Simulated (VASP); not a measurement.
A run of VASP 6.6.1:

File POSCAR:

```
InCo3N
1.0
    3.8271013967      0.0000000000      0.0000000000
    0.0000000000      3.8271013967      0.0000000000
    0.0000000000      0.0000000000      3.8271013967
In Co N
1 3 1
Direct
    0.0000000000      0.0000000000      0.0000000000
    0.0000000000      0.5000000000      0.5000000000
    0.5000000000      0.0000000000      0.5000000000
    0.5000000000      0.5000000000      0.0000000000
    0.5000000000      0.5000000000      0.5000000000
```

Contents of INCAR.step1:

```
SYSTEM = InCo3N
PREC = Accurate ; ENCUT = 900
EDIFF = 1E-6 ; ISMEAR = -1
SIGMA = 0.05 ; LREAL = .FALSE.
LASPH = .TRUE. ; NELM = 100
ALGO = Normal ; ISIF = 2
LWAVE = .FALSE. ; LCHARG = .TRUE.
ISPIN = 2 ; MAGMOM = 0 2 2 2 0
LORBIT = 11 ; LMAXMIX = 4
GGA = PE ; NBANDS = 34
```

File KPOINTS.step1:

```
Automatic mesh
0
G
  5 5 5
  0 0 0
```

INCAR.step2

```
SYSTEM = InCo3N
PREC = Accurate ; ENCUT = 900
EDIFF = 1E-6 ; ISMEAR = 0
SIGMA = 0.05 ; LREAL = .FALSE.
LASPH = .TRUE. ; NELM = 100
ALGO = Normal ; ISIF = 2
LWAVE = .FALSE. ; LCHARG = .FALSE.
ISPIN = 2 ; MAGMOM = 0 2 2 2 0
LORBIT = 11 ; LMAXMIX = 4
GGA = PE ; NBANDS = 34
ICHARG = 11
```

The input KPOINTS.step2:

```
path GXMGRX,MR
15
line-mode
reciprocal
 0.0000000000  0.0000000000  0.0000000000  G
 0.0000000000  0.5000000000  0.0000000000  X

 0.0000000000  0.5000000000  0.0000000000  X
 0.5000000000  0.5000000000  0.0000000000  M

 0.5000000000  0.5000000000  0.0000000000  M
 0.0000000000  0.0000000000  0.0000000000  G

 0.0000000000  0.0000000000  0.0000000000  G
 0.5000000000  0.5000000000  0.5000000000  R

 0.5000000000  0.5000000000  0.5000000000  R
 0.0000000000  0.5000000000  0.0000000000  X

 0.5000000000  0.5000000000  0.0000000000  M
 0.5000000000  0.5000000000  0.5000000000  R
```

Potentials or basis: VASP PAW PBE potentials, release 64 (In_d, Co, N_s).

The run is started by

```console
$ cat potpaw_PBE.64/In_d/POTCAR potpaw_PBE.64/Co/POTCAR potpaw_PBE.64/N_s/POTCAR > POTCAR
$ cp INCAR.step1 INCAR
$ cp KPOINTS.step1 KPOINTS
$ mpirun -np 1 vasp_std > vasp.out
$ cp INCAR.step2 INCAR
$ cp KPOINTS.step2 KPOINTS
$ mpirun -np 1 vasp_std > vasp.out
```

Hardware: 1 thread of AMD EPYC 9R45 (Zen 5), with other jobs on the host.

Problem. Estimate the wall time of this run.

Solution. Wall time 4.9 min on 1 thread of AMD EPYC 9R45 (Zen 5), with other jobs on the host, peak memory 0.65 GiB. Counts: scf iterations 9, k points 90.
